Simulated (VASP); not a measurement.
A run of VASP 6.6.1:

INCAR

```
SYSTEM = Sn2PbSe3
  ALGO = Normal
  EDIFF = 1E-7
  ENCUT = 520
  GGA = PE
  ISIF = 2
  ISMEAR = -1
  LASPH = .True.
  LCHARG = .True.
  LELF = .True.
  LREAL = .False.
  LVHAR = .True.
  LWAVE = .False.
  NBANDS = 39
  NELM = 100
  PREC = Accurate
  SIGMA = 0.05
```

The input KPOINTS:

```
k-points
0
Gamma
  7 7 3
  0 0 0
```

POSCAR

```
Sn2PbSe3
1.0
    4.2964150629      0.0000000000      0.0000000000
   -2.1482075315      3.7208045897      0.0000000000
    0.0000000000      0.0000000000     10.5274097000
Pb Sn Se
1 2 3
Direct
   -0.0104190000     -0.0066720000     -0.0003030000
    0.6663940000      0.3296020000      0.3354030000
    0.3314790000      0.6659470000      0.6656040000
    0.0154470000     -0.0108210000      0.4956600000
    0.6667500000      0.3469660000      0.8300180000
    0.3270470000      0.6728600000      0.1741930000
```

Potentials or basis: VASP PAW PBE potentials, release 64 (Pb_d, Sn_d, Se).

Launch:

```console
$ cat potpaw_PBE.64/Pb_d/POTCAR potpaw_PBE.64/Sn_d/POTCAR potpaw_PBE.64/Se/POTCAR > POTCAR
$ mpirun -np 1 vasp_std > vasp.out
```

Hardware: 1 thread of AMD EPYC 9R45 (Zen 5), with other jobs on the host.

Estimate the wall time of this run.

Run time: 4.3 min on 1 thread of AMD EPYC 9R45 (Zen 5), on a shared host, peak memory 0.53 GiB. Counts: scf iterations 14, k points 74.
